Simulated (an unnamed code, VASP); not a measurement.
## Te4O9 (R-3) in two plane-wave programs

Aim: how closely do two programs agree when they are given the same cell, functional and k mesh? Of the first pair: The structure shown is the start of the unnamed-code relaxation below; VASP solves that cell, so the two are compared at the walk's first step.

Calculated with the unnamed code; plane waves, with VASP 6.6.1 beside it; PBE.

### 1. The starting structure

The structure is trigonal, space group R-3 (No. 148). Conventional cell: a = 9.343 Å, b = 9.343 Å, c = 14.756 Å, α = 90.00°, β = 90.00°, γ = 120.00°. Nearest to Te lie 6 O at 1.90 to 1.95 Å. Te has 4 O at 1.90 to 2.12 Å nearest. O has 2 Te at 1.91 to 1.95 Å nearest. O has 2 Te at 1.90 to 2.02 Å nearest. Nearest to O lie 2 Te at 1.90 to 2.12 Å. Farther neighbours and most contacts between anions are not listed.

### 2. The unnamed code: relaxation, PBE

The unnamed code runs on its default PAW (the set named soft_2) files.

The two programs are compared at the cell with which this relaxation starts, whose forces are those of its first step.

File input.yaml:

```yaml
crystal:
  lattice:
    - [4.671619, 2.6971605, 4.9186833]
    - [-4.671619, 2.6971605, 4.9186833]
    - [0.0, -5.394321, 4.9186833]
  atoms:
    - { symbol: Te, position: [0.18295839, 0.18295839, 0.18295839] }
    - { symbol: Te, position: [0.81704161, 0.81704161, 0.81704161] }
    - { symbol: Te, position: [0.29346559, 0.84274868, 0.60038979] }
    - { symbol: Te, position: [0.84274868, 0.60038979, 0.29346559] }
    - { symbol: Te, position: [0.60038979, 0.29346559, 0.84274868] }
    - { symbol: Te, position: [0.70653441, 0.15725132, 0.39961021] }
    - { symbol: Te, position: [0.15725132, 0.39961021, 0.70653441] }
    - { symbol: Te, position: [0.39961021, 0.70653441, 0.15725132] }
    - { symbol: O, position: [0.95513515, 0.07072341, 0.28077641] }
    - { symbol: O, position: [0.07072341, 0.28077641, 0.95513515] }
    - { symbol: O, position: [0.28077641, 0.95513515, 0.07072341] }
    - { symbol: O, position: [0.04486485, 0.92927659, 0.71922359] }
    - { symbol: O, position: [0.92927659, 0.71922359, 0.04486485] }
    - { symbol: O, position: [0.71922359, 0.04486485, 0.92927659] }
    - { symbol: O, position: [0.91555525, 0.58623619, 0.72370816] }
    - { symbol: O, position: [0.58623619, 0.72370816, 0.91555525] }
    - { symbol: O, position: [0.72370816, 0.91555525, 0.58623619] }
    - { symbol: O, position: [0.08444475, 0.41376381, 0.27629184] }
    - { symbol: O, position: [0.41376381, 0.27629184, 0.08444475] }
    - { symbol: O, position: [0.27629184, 0.08444475, 0.41376381] }
    - { symbol: O, position: [0.77300113, 0.28587071, 0.5762356] }
    - { symbol: O, position: [0.28587071, 0.5762356, 0.77300113] }
    - { symbol: O, position: [0.5762356, 0.77300113, 0.28587071] }
    - { symbol: O, position: [0.22699887, 0.71412929, 0.4237644] }
    - { symbol: O, position: [0.71412929, 0.4237644, 0.22699887] }
    - { symbol: O, position: [0.4237644, 0.22699887, 0.71412929] }
basis:
  ecutwfc: 420
  xc_grid: 2
hamiltonian:
  xc: pbe
kpoints:
  mp_grid: { grid: [4, 4, 4] }
scf:
  occupations: { method: fermi_dirac, width: 0.01 }
  max_iter: 150
output:
  forces: true
  stress: true
relax:
  f_tol: 0.01
  max_steps: 60
  cell: {}
checkpoint:
  write: "../pbe.run"
  compress: false
  write_wavefunctions: false
  write_every: 100000
```

Launch:

```bash
$ dft run input.yaml --threads 4 --pin off --max-ram 5652MiB --backend cpu --events-out ev --progress --plain --runs-dir out
```

Numbers of over 12 decimals in the logs are rounded to 6 here.

Log:

```text
Engine: dft, aarch64-unknown-linux-gnu
Pseudopotentials: kind: paw
Pseudopotential: Te, paw, valence charge 16, recommended cutoff 420 eV (normal), Te.paw
Pseudopotential: O, paw, valence charge 6, recommended cutoff 420 eV (normal), O.paw
Functional definition: PBE
  parameter kappa = 0.804
  parameter beta = 0.066725
  exchange = pbe_x(kappa = kappa, mu = beta*pi^2/3)
  correlation = pbe_c(beta = beta)
Crystal: 26 atoms, lattice volume = 371.856 Å³
Basis set: ecut = 420 eV, 7277 PW (Γ), exchange–correlation on 100×100×100 points (8 copies of the dense FFT grid, shifted against one another)
Bands: 144, of which v1, the nominal top of the filled ones, is band 118 counted from 1 (117 counted from 0)
Symmetry: 6 space group operations
Space group: R-3 (ITA 148), of the structure as read, at distance tolerance 7.2e-5 Å
k-points: 14 of 64
Non-local potential: Te, projectors of the file, l = 0: 2, l = 1: 2, l = 2: 2, l = 3: 2
Non-local potential: O, projectors of the file, l = 0: 2, l = 1: 2, l = 2: 1
PAW form: soft (Blöchl's): semilocal exchange-correlation on the pseudo side does not see the compensation charge
PAW one-centre angular grid: Te, 590 points (default); XC on 64 Gauss nodes
PAW one-centre angular grid: O, 110 points (default); XC on 64 Gauss nodes
Initial density: superposition of atomic densities (neutral atoms: chi_scale 0, normalization atom), corrected by the library's trained network
Initial wavefunctions: pseudopotential atomic-orbital guess
Functional: x = pbe(κ = 0.804, μ = 0.219515), c = pbe(β = 0.066725)
SCF iter   1: F=—  HF=-66032.695624 eV  |F-HF|=—  |Δ(HF+E_count)|=         —  Δρ=5.07e-3  dr2=1.51e-1  ethr=1.77e-3  ⟨swp⟩=6.0  Hψ=8103  notcnv=0  defer=37
preconditioner: auto → Resta (q_TF=auto, 2.529 Å⁻¹)  ε∞=4.3  [insulator: Δε(μ)=2.457 eV  Ē_g=13.302 eV  σ=0.010 eV  W_gap=1.00  n_scr=92 (ndim 8)  ℏωp=24.1 eV  f_vac=0.088  D(μ)=0.00/eV (n_scr^D=0)  ε∞_Penn≈4.3]
SCF iter   2: F=—  HF=-66032.668688 eV  |F-HF|=—  |Δ(HF+E_count)|=   2.69e-2  Δρ=2.77e-3  dr2=1.98e-2  ethr=6.38e-5  ⟨swp⟩=3.0  Hψ=3122  notcnv=0  defer=262
SCF iter   3: F=—  HF=-66032.666513 eV  |F-HF|=—  |Δ(HF+E_count)|=   2.18e-3  Δρ=1.12e-3  dr2=6.09e-3  ethr=8.41e-6  ⟨swp⟩=2.0  Hψ=2726  notcnv=0  defer=262
SCF iter   4: F=—  HF=-66032.666168 eV  |F-HF|=—  |Δ(HF+E_count)|=   3.45e-4  Δρ=3.63e-4  dr2=4.66e-4  ethr=2.58e-6  ⟨swp⟩=2.0  Hψ=2602  notcnv=0  defer=262
SCF iter   5: F=—  HF=-66032.666161 eV  |F-HF|=—  |Δ(HF+E_count)|=   6.91e-6  Δρ=1.42e-4  dr2=9.38e-5  ethr=1.98e-7  ⟨swp⟩=2.0  Hψ=2714  notcnv=0  defer=262
SCF iter   6: F=—  HF=-66032.666546 eV  |F-HF|=—  |Δ(HF+E_count)|=   3.85e-4  Δρ=5.48e-5  dr2=1.09e-5  ethr=3.98e-8  ⟨swp⟩=2.0  Hψ=2624  notcnv=0  defer=262
SCF iter   7: F=—  HF=-66032.666551 eV  |F-HF|=—  |Δ(HF+E_count)|=   4.11e-6  Δρ=2.67e-5  dr2=2.79e-6  ethr=4.61e-9  ⟨swp⟩=2.0  Hψ=3350  notcnv=0  defer=262
SCF iter   8: F=—  HF=-66032.666552 eV  |F-HF|=—  |Δ(HF+E_count)|=   1.66e-6  Δρ=1.72e-5  dr2=9.85e-7  ethr=1.18e-9  ⟨swp⟩=2.0  Hψ=2717  notcnv=0  defer=262
SCF iter   9: F=-66032.666552 eV  HF=-66032.666552 eV  |F-HF|=8.02e-8  |Δ(HF+E_count)|=   7.56e-8  Δρ=3.99e-6  dr2=6.19e-8  ethr=4.24e-11  ⟨swp⟩=3.0  Hψ=7391  notcnv=0
SCF 1 converged in 9 iterations: F = -66032.666552 eV  dr2 = 6.19e-8
  greatest PAW one-centre occupation: 0.999 electrons in one spin orbital (limit 2), on the Te atom at site 1 (counted from 0), in its partial waves of l = 2
relax step   1: F+E_penalty+E_count = -66032.66655238 eV  Δ(F+E_penalty+E_count) = +0.000e0 eV  max|allowed force component| = 5.835e-1 eV/Å  Δτ_max = 0.0000 Å  P = +7.085 GPa  Ω = 371.856 Å³  (9 SCF iters, dr2 threshold 1.00e-7 eV, accepted)
[...]
relax step  17: F+E_penalty+E_count = -66033.15720739 eV  Δ(F+E_penalty+E_count) = +2.457e-3 eV  max|allowed force component| = 2.739e-3 eV/Å  Δτ_max = 0.0039 Å  P = -0.002 GPa  Ω = 407.043 Å³  energy of the carried Pulay correction = -8.467e-3 eV  (10 SCF iters, accepted)
[...]
relax step  18: F+E_penalty+E_count = -66033.16614244 eV  Δ(F+E_penalty+E_count) = -8.935e-3 eV  max|allowed force component| = 2.720e-3 eV/Å  Δτ_max = 0.0000 Å  P = +0.004 GPa  Ω = 407.043 Å³  stress off target by 3.78e-2 GPa  SCF on the basis re-selected at this cell (its energy is not comparable with the rows above)  (6 SCF iters)
basis re-selected at this cell: Δ(F+E_penalty+E_count) = -8.935e-3 eV, ΔP = +0.006 GPa vs the last step (what re-selecting the basis moved, of the pressure what is left beyond the Pulay correction that the steps carried, after the strain that the cell walked since its last selection, with what the two solves' SCF thresholds leave and, on support functions, any second-order correction that the steps lacked; it is no m [...]
SCF converged after 6 iterations
Free energy (F): -66033.166142 eV
Harris-Foulkes:  -66033.166142 eV  (|F-HF|=2.91e-11)
Internal energy: -66033.166142 eV  (E = F + TS)
E sigma→0 (E₀):  -66033.166142 eV
Fermi energy:    7.204178 eV
--- Per-component energies (eV) ---
  E_band       = -2579.945976
  E_kinetic    = 4600.293142
  E_local      = -19189.922577  (includes V_loc(G=0)·N_el)
  E_nonlocal   = -1615.775614
  E_hartree    = 9921.315749
  E_xc         = -2315.100112
  E_vxc        = -2518.809989  (∫ρ·V_xc dr)
  E_paw        = -40155.474086  (= ΣΔE_a)
  E_vpaw       = -3698.404905  (= ΣTr[D̂ρ^β])
  E_aug_tail   = 0.042326  (compensation charges beyond the density's cutoff)
  E_ewald      = -17278.544971
  E_smearing   = -0.000000  (= −TS)
  E_closure    = -0.000000  (closes the sum)
  Σ components = -66033.166142   (vs F -66033.166142, Δ=0.00e0)
--- Forces (eV/Å), atoms counted from 1 ---
  atom   1  Te    -0.00000000     0.00000000    -0.00272032
  atom   2  Te     0.00000000     0.00000000     0.00272032
  atom   3  Te    -0.00105735    -0.00014259    -0.00174887
  atom   4  Te     0.00040519     0.00098698    -0.00174887
  atom   5  Te     0.00065216    -0.00084439    -0.00174887
  atom   6  Te     0.00105735     0.00014259     0.00174887
  atom   7  Te    -0.00040519    -0.00098698     0.00174887
  atom   8  Te    -0.00065216     0.00084439     0.00174887
  atom   9  O      0.00063294     0.00102209     0.00188399
  atom  10  O      0.00056868    -0.00105919     0.00188399
  atom  11  O     -0.00120163     0.00003710     0.00188399
  atom  12  O     -0.00063294    -0.00102209    -0.00188399
  atom  13  O     -0.00056868     0.00105919    -0.00188399
  atom  14  O      0.00120163    -0.00003710    -0.00188399
  atom  15  O      0.00052398     0.00152415     0.00136836
  atom  16  O      0.00105796    -0.00121586     0.00136836
  atom  17  O     -0.00158195    -0.00030829     0.00136836
  atom  18  O     -0.00052398    -0.00152415    -0.00136836
  atom  19  O     -0.00105796     0.00121586    -0.00136836
  atom  20  O      0.00158195     0.00030829    -0.00136836
  atom  21  O     -0.00031508    -0.00152342    -0.00218918
  atom  22  O     -0.00116178     0.00103458    -0.00218918
  atom  23  O      0.00147686     0.00048884    -0.00218918
  atom  24  O      0.00031508     0.00152342     0.00218918
  atom  25  O      0.00116178    -0.00103458     0.00218918
  atom  26  O     -0.00147686    -0.00048884     0.00218918
  max |Σ_I F_I| component: 6.83e-18 eV/Å
--- Stress (GPa, compression-positive) ---
       -0.012264      -0.000000       0.000000
        0.000000      -0.012264      -0.000000
        0.000000      -0.000000       0.037836
  P = ⅓ Tr σ = 0.0044 GPa (0.044 kbar)
--- Relaxed structure (15 steps of the walk, 12 accepted, 3 SCFs on fresh bases) ---
  F+E_penalty+E_count = -66033.16614244 eV   max|allowed force component| = 2.720e-3 eV/Å   (the final SCF, on the basis selected at the relaxed cell)
  cell:  # Å, volume = 407.0430 Å³
    - [4.755386, 2.745524, 5.196107]
    - [-4.755386, 2.745524, 5.196107]
    - [-7.471241343177013e-19, -5.491047, 5.196107]
  atoms:
    - { symbol: Te, position: [0.184759, 0.184759, 0.184759] }
    - { symbol: Te, position: [0.815241, 0.815241, 0.815241] }
    - { symbol: Te, position: [0.286069, 0.839733, 0.595116] }
    - { symbol: Te, position: [0.839733, 0.595116, 0.286069] }
    - { symbol: Te, position: [0.595116, 0.286069, 0.839733] }
    - { symbol: Te, position: [0.713931, 0.160267, 0.404884] }
    - { symbol: Te, position: [0.160267, 0.404884, 0.713931] }
    - { symbol: Te, position: [0.404884, 0.713931, 0.160267] }
    - { symbol: O, position: [0.960165, 0.072502, 0.284459] }
    - { symbol: O, position: [0.072502, 0.284459, 0.960165] }
    - { symbol: O, position: [0.284459, 0.960165, 0.072502] }
    - { symbol: O, position: [0.039835, 0.927498, 0.715541] }
    - { symbol: O, position: [0.927498, 0.715541, 0.039835] }
    - { symbol: O, position: [0.715541, 0.039835, 0.927498] }
    - { symbol: O, position: [0.917532, 0.588354, 0.722621] }
    - { symbol: O, position: [0.588354, 0.722621, 0.917532] }
    - { symbol: O, position: [0.722621, 0.917532, 0.588354] }
    - { symbol: O, position: [0.082468, 0.411646, 0.277379] }
    - { symbol: O, position: [0.411646, 0.277379, 0.082468] }
    - { symbol: O, position: [0.277379, 0.082468, 0.411646] }
    - { symbol: O, position: [0.770847, 0.286053, 0.576479] }
    - { symbol: O, position: [0.286053, 0.576479, 0.770847] }
    - { symbol: O, position: [0.576479, 0.770847, 0.286053] }
    - { symbol: O, position: [0.229153, 0.713947, 0.423521] }
    - { symbol: O, position: [0.713947, 0.423521, 0.229153] }
    - { symbol: O, position: [0.423521, 0.229153, 0.713947] }
```

Wall time 4.4 min (4 threads of Arm Neoverse V2, shared host).

Reading the cycles: dr2 is the Hartree energy of the density residual (eV), the measure of convergence; HF is the Harris–Foulkes estimate of the energy, which meets the free energy F at convergence.

(Continued in part 2 of 3.)

[Lines on the potential files, build, host, timing and source positions are cut from VASP's logs without a mark.]

[Logs are printed without paths, hosts, clocks, repeated set-up lines and the standing remarks that a program may print on its own settings, such as how far it seeks lower states.]

[Hosts, paths, dates, database ids (printed as entryN), source tags and the programs' standing remarks are cut or masked in the printed files.]

[VASP runs that did not converge can be left out without a line of their own.]
